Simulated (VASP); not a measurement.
# TiHg (P4/mmm) in VASP: notebook

TiHg is run at these levels: PBEsol; tasks: single point.

All numbers are computed with VASP 6.6.1; they aren't measurements. Logs are shortened: lines on timing, memory, paths and dates and some standing lists are left out, and cuts for length are marked.

**1. The cell of the first run**

Symmetry: P4/mmm, No. 123, tetragonal system. The conventional cell has a = 3.159 Å, b = 3.159 Å, c = 4.041 Å, α = 90.00°, β = 90.00°, γ = 90.00°. Within 4.1 Å of Ti (site symmetry 4/mmm) lie 8 Hg at 3.01 Å and 6 Ti at 3.16 to 4.04 Å. Hg (site symmetry 4/mmm) has 8 Ti at 3.01 Å and 6 Hg at 3.16 to 4.04 Å within 4.1 Å.

**2. Single point, PBEsol (strain +0.050 along x and y, +0.000 along z)**

Input file INCAR:

```
ALGO = Fast
EDIFF = 1E-6
ENCUT = 520
GGA = PS
ISIF = 2
ISMEAR = 0
LASPH = True
LCHARG = False
LREAL = False
LWAVE = False
NBANDS = 19
NELM = 80
PREC = Accurate
SIGMA = 0.15
```

Input file KPOINTS:

```
k-points
0
Gamma
  16 16 12
```

Input file POSCAR:

```
TiHg
1.0
    3.1594500000      0.0000000000      0.0000000000
    0.0000000000      3.1594500000      0.0000000000
    0.0000000000      0.0000000000      4.0410000000
Ti Hg
1 1
Direct
    0.5000000000      0.5000000000      0.5000000000
    0.0000000000      0.0000000000      0.0000000000
```

Potentials or basis: VASP PAW PBE potentials, release 64 (Ti_sv, Hg).

Command:

```
> cat potpaw_PBE.64/Ti_sv/POTCAR potpaw_PBE.64/Hg/POTCAR > POTCAR
> mpirun -np 1 vasp_std > vasp.out
```

OUTCAR:

```text
EDIFF = 1E-6
   ENCUT = 520
   GGA = PS
   ISIF = 2
   ISMEAR = 0
   LASPH = True
   LREAL = False
   NELM = 80
   PREC = Accurate

 ion  position               nearest neighbor table
   1  0.500  0.500  0.500-   2 3.01   2 3.01   2 3.01   2 3.01   2 3.01   2 3.01   2 3.01   2 3.01

   2  0.000  0.000  0.000-   1 3.01   1 3.01   1 3.01   1 3.01   1 3.01   1 3.01   1 3.01   1 3.01

  LATTYP: Found a simple tetragonal cell.
 ALAT       =     3.1594500000
 C/A-ratio  =     1.2790200826

  Lattice vectors:

 A1 = (   3.1594500000,   0.0000000000,   0.0000000000)
 A2 = (   0.0000000000,   3.1594500000,   0.0000000000)
 A3 = (   0.0000000000,   0.0000000000,   4.0410000000)

Analysis of symmetry for initial positions (statically):
=====================================================================
 Subroutine PRICEL returns:
 Original cell was already a primitive cell.

 Routine SETGRP: Setting up the symmetry group for a
 simple tetragonal supercell.

 Subroutine GETGRP returns: Found 16 space group operations
 (whereof 16 operations were pure point group operations)
 out of a pool of 16 trial point group operations.

The static configuration has the point symmetry D_4h.

Analysis of symmetry for dynamics (positions and initial velocities):
=====================================================================
 Subroutine PRICEL returns:
 Original cell was already a primitive cell.

 Routine SETGRP: Setting up the symmetry group for a
 simple tetragonal supercell.

 Subroutine GETGRP returns: Found 16 space group operations
 (whereof 16 operations were pure point group operations)
 out of a pool of 16 trial point group operations.

The dynamic configuration has the point symmetry D_4h.

 Subroutine INISYM returns: Found 16 space group operations
 (whereof 16 operations are pure point group operations),
 and found     1 'primitive' translations

----------------------------------------------------------------------------------------

                                     Primitive cell

  volume of cell :      40.3378

  direct lattice vectors                    reciprocal lattice vectors
     3.159450000  0.000000000  0.000000000     0.316510785  0.000000000  0.000000000
     0.000000000  3.159450000  0.000000000     0.000000000  0.316510785  0.000000000
     0.000000000  0.000000000  4.041000000     0.000000000  0.000000000  0.247463499

  length of vectors
     3.159450000  3.159450000  4.041000000     0.316510785  0.316510785  0.247463499

  position of ions in fractional coordinates (direct lattice)
     0.500000000  0.500000000  0.500000000
     0.000000000  0.000000000  0.000000000

  ion indices of the primitive-cell ions
   primitive index   ion index
                 1           1
                 2           2

----------------------------------------------------------------------------------------

 KPOINTS: k-points

Automatic generation of k-mesh.
 Grid dimensions read from file:
 generate k-points for:   16   16   12

 Generating k-lattice:

  Cartesian coordinates                     Fractional coordinates (reciprocal lattice)
     0.019781924  0.000000000  0.000000000     0.062500000  0.000000000  0.000000000
     0.000000000  0.019781924  0.000000000     0.000000000  0.062500000  0.000000000
     0.000000000  0.000000000  0.020621958     0.000000000  0.000000000  0.083333333

  Length of vectors
     0.019781924  0.019781924  0.020621958

  Shift w.r.t. Gamma in fractional coordinates (k-lattice)
     0.000000000  0.000000000  0.000000000

 Subroutine IBZKPT returns following result:
 ===========================================

 Found    315 irreducible k-points:

 Following reciprocal coordinates:
            Coordinates               Weight
  0.000000  0.000000  0.000000      1.000000
  0.062500  0.000000  0.000000      4.000000
  0.125000  0.000000  0.000000      4.000000
  0.187500  0.000000  0.000000      4.000000
  0.250000  0.000000  0.000000      4.000000
  0.312500  0.000000  0.000000      4.000000
[... 16 lines left out ...]
  0.437500  0.125000  0.000000      8.000000
  0.500000  0.125000  0.000000      4.000000
 [... further k-points ...]
   k-points           NKPTS =    315   k-points in BZ     NKDIM =    315   number of bands    NBANDS=     19
   number of dos      NEDOS =    301   number of ions     NIONS =      2
   total plane-waves  NPLWV =  17280
   dimension x,y,z NGX =    24 NGY =   24 NGZ =   30
   dimension x,y,z NGXF=    48 NGYF=   48 NGZF=   60
   ions per type =               1   1
   NGX,Y,Z   is equivalent  to a cutoff of  12.63, 12.63, 12.34 a.u.
   NGXF,Y,Z  is equivalent  to a cutoff of  25.26, 25.26, 24.68 a.u.
 SYSTEM =  unknown system
   PREC   = accura    normal or accurate (medium, high low for compatibility)
   ISTART =      0    job   : 0-new  1-cont  2-samecut
   ICHARG =      2    charge: 1-file 2-atom 10-const
   ISPIN  =      1    spin polarized calculation?
[... 44 lines left out ...]

 number of electron      23.9999998 magnetization

 Free energy of the ion-electron system (eV)
  ---------------------------------------------------
  ext. energy  EPLUGINS =         0.00000000
  ---------------------------------------------------
  free energy    TOTEN  =        -8.99621146 eV

  energy without entropy =       -8.96003638  energy(sigma->0) =       -8.97812392

 E-fermi :   5.3474     XC(G=0): -11.4390

 val. band max:        5.3468846184   @ k =   0.1875   0.1250   0.0000
 cond. band min:       5.3477297886   @ k =   0.2500   0.1250   0.0000
 fundamental gap:      0.0008451703
 Fermi energy:         5.3474241256

 k-point     1 :       0.0000    0.0000    0.0000
  band No.  band energies     occupation
      1     -51.7131      2.00000
      2     -28.1690      2.00000
      3     -27.9093      2.00000
      4     -27.9093      2.00000
      5      -3.3477      2.00000
      6      -2.6196      2.00000
[... 11 lines left out ...]
     18      12.9611      0.00000
     19      12.9611      0.00000

 k-point     2 :       0.0625    0.0000    0.0000
  band No.  band energies     occupation
      1     -51.7125      2.00000
      2     -28.1684      2.00000
      3     -27.9156      2.00000
      4     -27.9089      2.00000
      5      -3.2762      2.00000
      6      -2.5908      2.00000
[... 11 lines left out ...]
     18      12.9302      0.00000
     19      13.0991      0.00000

 k-point     3 :       0.1250    0.0000    0.0000
  band No.  band energies     occupation
      1     -51.7109      2.00000
      2     -28.1668      2.00000
      3     -27.9332      2.00000
      4     -27.9074      2.00000
      5      -3.0789      2.00000
      6      -2.4930      2.00000
[... 11 lines left out ...]
     18      12.8924      0.00000
     19      13.4952      0.00000

 k-point     4 :       0.1875    0.0000    0.0000
  band No.  band energies     occupation
      1     -51.7085      2.00000
      2     -28.1644      2.00000
      3     -27.9596      2.00000
      4     -27.9053      2.00000
      5      -2.8317      2.00000
      6      -2.2688      2.00000
[... 11 lines left out ...]
     18      12.8571      0.00000
     19      14.1075      0.00000

 k-point     5 :       0.2500    0.0000    0.0000
  band No.  band energies     occupation
      1     -51.7057      2.00000
      2     -28.1616      2.00000
      3     -27.9905      2.00000
      4     -27.9028      2.00000
      5      -2.6498      2.00000
      6      -2.0461      2.00000
[... 11 lines left out ...]
     18      12.8346      0.00000
     19      14.8905      0.00000
[... 334 lines left out ...]
      2     -28.1563      2.00000
      3     -28.0185      2.00000
      4     -27.9233      2.00000
      5      -2.2849      2.00000
      6      -1.9104      2.00000
[... 11 lines left out ...]
     18      12.4803      0.00000
     19      14.1763      0.00000

 k-point    22 :       0.3750    0.1250    0.0000
  band No.  band energies     occupation
      1     -51.6984      2.00000
      2     -28.1538      2.00000
      3     -28.0443      2.00000
      4     -27.9210      2.00000
      5      -2.2183      2.00000
      6      -1.9965      2.00000
[... 11 lines left out ...]
     18      12.7253      0.00000
     19      14.7897      0.00000

 k-point    23 :       0.4375    0.1250    0.0000
  band No.  band energies     occupation
      1     -51.6968      2.00000
      2     -28.1522      2.00000
      3     -28.0614      2.00000
      4     -27.9194      2.00000
      5      -2.1734      2.00000
      6      -2.0613      2.00000
[... 11 lines left out ...]
     18      13.1423      0.00000
     19      15.4619      0.00000

 k-point    24 :       0.5000    0.1250    0.0000
  band No.  band energies     occupation
      1     -51.6962      2.00000
      2     -28.1516      2.00000
      3     -28.0675      2.00000
      4     -27.9189      2.00000
      5      -2.1570      2.00000
      6      -2.0838      2.00000
[... 11 lines left out ...]
     18      13.8534      0.00000
     19      14.8244      0.00000

 [... further k-points ...]

------------------------ aborting loop because EDIFF is reached ----------------------------------------

  FORCE on cell =-STRESS in cart. coord.  units (eV):
  Direction    XX          YY          ZZ          XY          YZ          ZX
  --------------------------------------------------------------------------------------
  -------------------------------------------------------------------------------------
  Total       -2.8428477     -2.8428477     -2.4839216      0.0000000      0.0000000      0.0000000
  in kB     -112.9151862   -112.9151862    -98.6589849      0.0000000      0.0000000      0.0000000
  external PRESSURE =    -108.1631191 kB  Pullay stress =       0.0000000 kB

 VOLUME and BASIS-vectors are now :
 -----------------------------------------------------------------------------
  energy-cutoff  :      520.00
  volume of cell :       40.34
      direct lattice vectors                 reciprocal lattice vectors
     3.159450000  0.000000000  0.000000000     0.316510785  0.000000000  0.000000000
     0.000000000  3.159450000  0.000000000     0.000000000  0.316510785  0.000000000
     0.000000000  0.000000000  4.041000000     0.000000000  0.000000000  0.247463499

 POSITION                                       TOTAL-FORCE (eV/Angst)
 -----------------------------------------------------------------------------------
      1.57973      1.57973      2.02050         0.000000      0.000000      0.000000
      0.00000      0.00000      0.00000         0.000000      0.000000      0.000000
 -----------------------------------------------------------------------------------
    total drift:                                0.000000      0.000000     -0.000000

  FREE ENERGIE OF THE ION-ELECTRON SYSTEM (eV)
  ---------------------------------------------------
  free  energy   TOTEN  =        -8.9962114583 eV

  energy  without entropy=       -8.9600363833  energy(sigma->0) =       -8.97812392
```

Run time: 6.5 min. Hardware: 1 thread of Oxide Virtual Turin-like, shared host; peak memory 0.31 GiB.

Results:

- Free energy: -8.9962 eV
- Pressure: -10.8 GPa
- Band gap on the k mesh: zero (bands 12 and 13 overlap by 0.82 eV)

Caveat: the cell differs from its parent crystal (strain +0.050 along x and y, +0.000 along z); the cell stands under tension; the PAW data sets were made with another functional, which shifts forces and pressure a little; spin-orbit coupling is left out, which moves the levels of the heavy elements.

**3. Single point, PBEsol (strain +0.025 along x and y, +0.050 along z)**

Input file INCAR:

```
ALGO = Fast
EDIFF = 1E-6
ENCUT = 520
GGA = PS
ISIF = 2
ISMEAR = 0
LASPH = T
LCHARG = F
LREAL = F
LWAVE = F
NBANDS = 19
NELM = 80
PREC = Accurate
SIGMA = 0.15
```

KPOINTS is that of step 2.

Input file POSCAR:

```
TiHg
1.0
    3.0842250000      0.0000000000      0.0000000000
    0.0000000000      3.0842250000      0.0000000000
    0.0000000000      0.0000000000      4.2430500000
Ti Hg
1 1
Direct
    0.5000000000      0.5000000000      0.5000000000
    0.0000000000      0.0000000000      0.0000000000
```

Potentials or basis: VASP PAW PBE potentials, release 64 (Ti_sv, Hg).

Command:

```
> cat potpaw_PBE.64/Ti_sv/POTCAR potpaw_PBE.64/Hg/POTCAR > POTCAR
> mpirun -np 1 vasp_std > vasp.out
```

Run time: 5 min. Hardware: 1 thread of Oxide Virtual Turin-like, shared host; peak memory 0.31 GiB.

The run converged. Its results:

```
Free energy            : -8.9997 eV
Pressure               : -11.0 GPa
Band gap on the k mesh : zero (bands 12 and 13 overlap by 0.94 eV)
```

Stress tensor (GPa, compression positive):
```
-10.79   0.00   0.00
  0.00 -10.79   0.00
  0.00   0.00 -11.56
```

Levels at points of the mesh, in eV from the Fermi level:
```csv
k point,band 10,band 11,band 12,band 13,band 14,band 15
"(0.00, 0.00, 0.00)",-6.33,-0.42,-0.42,0.89,1.72,1.72
"(0.50, 0.00, 0.00)",-3.49,-3.42,-0.96,-0.33,1.12,1.60
"(0.50, 0.50, 0.00)",-2.04,0.39,0.39,0.95,0.95,1.21
"(0.00, 0.00, 0.50)",-6.28,-4.44,-0.61,0.59,1.16,1.16
"(0.50, 0.00, 0.50)",-3.52,-1.54,-0.72,-0.32,1.46,1.65
"(0.50, 0.50, 0.50)",-1.77,-1.41,-1.41,0.88,1.40,2.87
```

Caveat: the cell differs from its parent crystal (strain +0.025 along x and y, +0.050 along z); the cell stands under tension; the PAW data sets were made with another functional, which shifts forces and pressure a little; spin-orbit coupling is left out, which moves the levels of the heavy elements.

**4. Single point, PBEsol (strain +0.050 along x and y, +0.025 along z)**

Input file INCAR:

```
PREC     = Accurate       # precision mode
ENCUT    = 520            # plane-wave cutoff, eV
EDIFF    = 1E-6           # SCF threshold, eV
ISMEAR   = 0              # smearing method
SIGMA    = 0.15           # smearing width, eV
LREAL    = False          # projectors in reciprocal space
LASPH    = True           # aspherical terms in the spheres
NELM     = 80             # most SCF steps
ALGO     = Fast           # electronic algorithm
ISIF     = 2              # what is computed and relaxed
LWAVE    = False          # write WAVECAR
LCHARG   = False          # write CHGCAR
GGA      = PS             # functional
NBANDS   = 19             # bands
```

Input file KPOINTS:

```
regular mesh
0
Gamma
  16 16 12
```

Input file POSCAR:

```
TiHg
1.0
    3.1594500000      0.0000000000      0.0000000000
    0.0000000000      3.1594500000      0.0000000000
    0.0000000000      0.0000000000      4.1420250000
Ti Hg
1 1
Direct
    0.5000000000      0.5000000000      0.5000000000
    0.0000000000      0.0000000000      0.0000000000
```

Command:

```
> cat potpaw_PBE.64/Ti_sv/POTCAR potpaw_PBE.64/Hg/POTCAR > POTCAR
> mpirun -np 1 vasp_std > vasp.out
```

It took 9 min on 1 thread of Oxide Virtual Turin-like, shared host; peak memory 0.32 GiB.

The run converged. Its results:

```yaml
Free_energy: -8.9280 eV
Pressure: -12.4 GPa
Band_gap_on_the_k_mesh: zero (bands 12 and 13 overlap by 0.80 eV)
```

Stress tensor (GPa, compression positive):
```
-12.60   0.00   0.00
  0.00 -12.60   0.00
  0.00   0.00 -11.91
```

Levels at points of the mesh, in eV from the Fermi level:
```tsv
k point	band 8	band 9	band 10	band 11	band 12	band 13	band 14	band 15	band 16	band 17
(0.00, 0.00, 0.00)	-6.72	-6.72	-6.37	-0.35	-0.27	1.40	1.61	1.61	2.06	6.53
(0.50, 0.00, 0.00)	-6.87	-6.59	-3.70	-3.41	-0.77	-0.30	0.99	1.47	2.98	7.27
(0.50, 0.50, 0.00)	-7.03	-5.81	-2.26	0.19	0.19	0.97	0.97	1.05	2.63	3.36
(0.00, 0.00, 0.50)	-6.71	-6.36	-6.06	-4.28	-0.56	0.78	1.00	1.00	2.00	10.96
(0.50, 0.00, 0.50)	-6.71	-6.54	-3.64	-1.42	-0.74	-0.25	1.38	1.62	1.63	2.99
(0.50, 0.50, 0.50)	-6.45	-5.81	-1.70	-1.44	-1.44	0.49	1.42	2.63	5.23	5.23
```

Caveat: the cell differs from its parent crystal (strain +0.050 along x and y, +0.025 along z); the cell stands under tension; the PAW data sets were made with another functional, which shifts forces and pressure a little; spin-orbit coupling is left out, which moves the levels of the heavy elements.

**5. Single point, PBEsol (strain +0.050 along x and y, +0.050 along z)**

Input file INCAR:

```
SYSTEM = TiHg
PREC = Accurate
ENCUT = 520
EDIFF = 1E-6
ISMEAR = 0
SIGMA = 0.15
LREAL = .FALSE.
LASPH = .TRUE.
NELM = 80
ALGO = Fast
ISIF = 2
LWAVE = .FALSE.
LCHARG = .FALSE.
GGA = PS
NBANDS = 19
```

Input file KPOINTS:

```
regular mesh
0
G
  16 16 12
  0 0 0
```

POSCAR, as its differences from that of step 4:

```diff
@@ -4,3 +4,3 @@
     0.0000000000      3.1594500000      0.0000000000
-    0.0000000000      0.0000000000      4.1420250000
+    0.0000000000      0.0000000000      4.2430500000
 Ti Hg
```

Command:

```
> cat potpaw_PBE.64/Ti_sv/POTCAR potpaw_PBE.64/Hg/POTCAR > POTCAR
> mpirun -np 1 vasp_std > vasp.out
```

Run time: 6.2 min. Hardware: 1 thread of Oxide Virtual Turin-like, shared host; peak memory 0.33 GiB.

It converged, with:

```
Free energy            : -8.8475 eV
Pressure               : -13.8 GPa
Band gap on the k mesh : zero (bands 12 and 13 overlap by 0.84 eV)
```

Levels at points of the mesh, in eV from the Fermi level:
| k point | band 10 | band 11 | band 12 | band 13 | band 14 | band 15 |
| --- | --- | --- | --- | --- | --- | --- |
| (0.00, 0.00, 0.00) | -6.31 | -0.37 | -0.35 | 1.12 | 1.57 | 1.57 |
| (0.50, 0.00, 0.00) | -3.61 | -3.29 | -0.81 | -0.29 | 1.02 | 1.46 |
| (0.50, 0.50, 0.00) | -2.14 | 0.31 | 0.31 | 0.89 | 0.89 | 1.06 |
| (0.00, 0.00, 0.50) | -6.09 | -4.25 | -0.55 | 0.66 | 1.03 | 1.03 |
| (0.50, 0.00, 0.50) | -3.57 | -1.39 | -0.71 | -0.30 | 1.35 | 1.55 |
| (0.50, 0.50, 0.50) | -1.63 | -1.34 | -1.34 | 0.51 | 1.34 | 2.61 |

Caveat: the cell differs from its parent crystal (strain +0.050 along x and y, +0.050 along z); the cell stands under tension; the PAW data sets were made with another functional, which shifts forces and pressure a little; spin-orbit coupling is left out, which moves the levels of the heavy elements.

**6. The runs side by side**

```tsv
cell	gap on the mesh (eV)	pressure (GPa)
a = 3.159, b = 3.159, c = 4.041 Å, 2 atoms	none	-10.8
a = 3.084, b = 3.084, c = 4.243 Å, 2 atoms	none	-11.0
a = 3.159, b = 3.159, c = 4.142 Å, 2 atoms	none	-12.4
a = 3.159, b = 3.159, c = 4.243 Å, 2 atoms	none	-13.8
```

Alike in all rows: task single point; level PBEsol; potentials or basis VASP PAW PBE potentials, release 64 (Ti_sv, Hg); no spin polarisation; k mesh 16 × 16 × 12; cutoff (eV) 520; smearing gaussian 0.15 eV.

Caveats: the cell stands under tension; the PAW data sets were made with another functional, which shifts forces and pressure a little; spin-orbit coupling is left out, which moves the levels of the heavy elements.

Absolute energies hang on the potentials; compare differences alone.
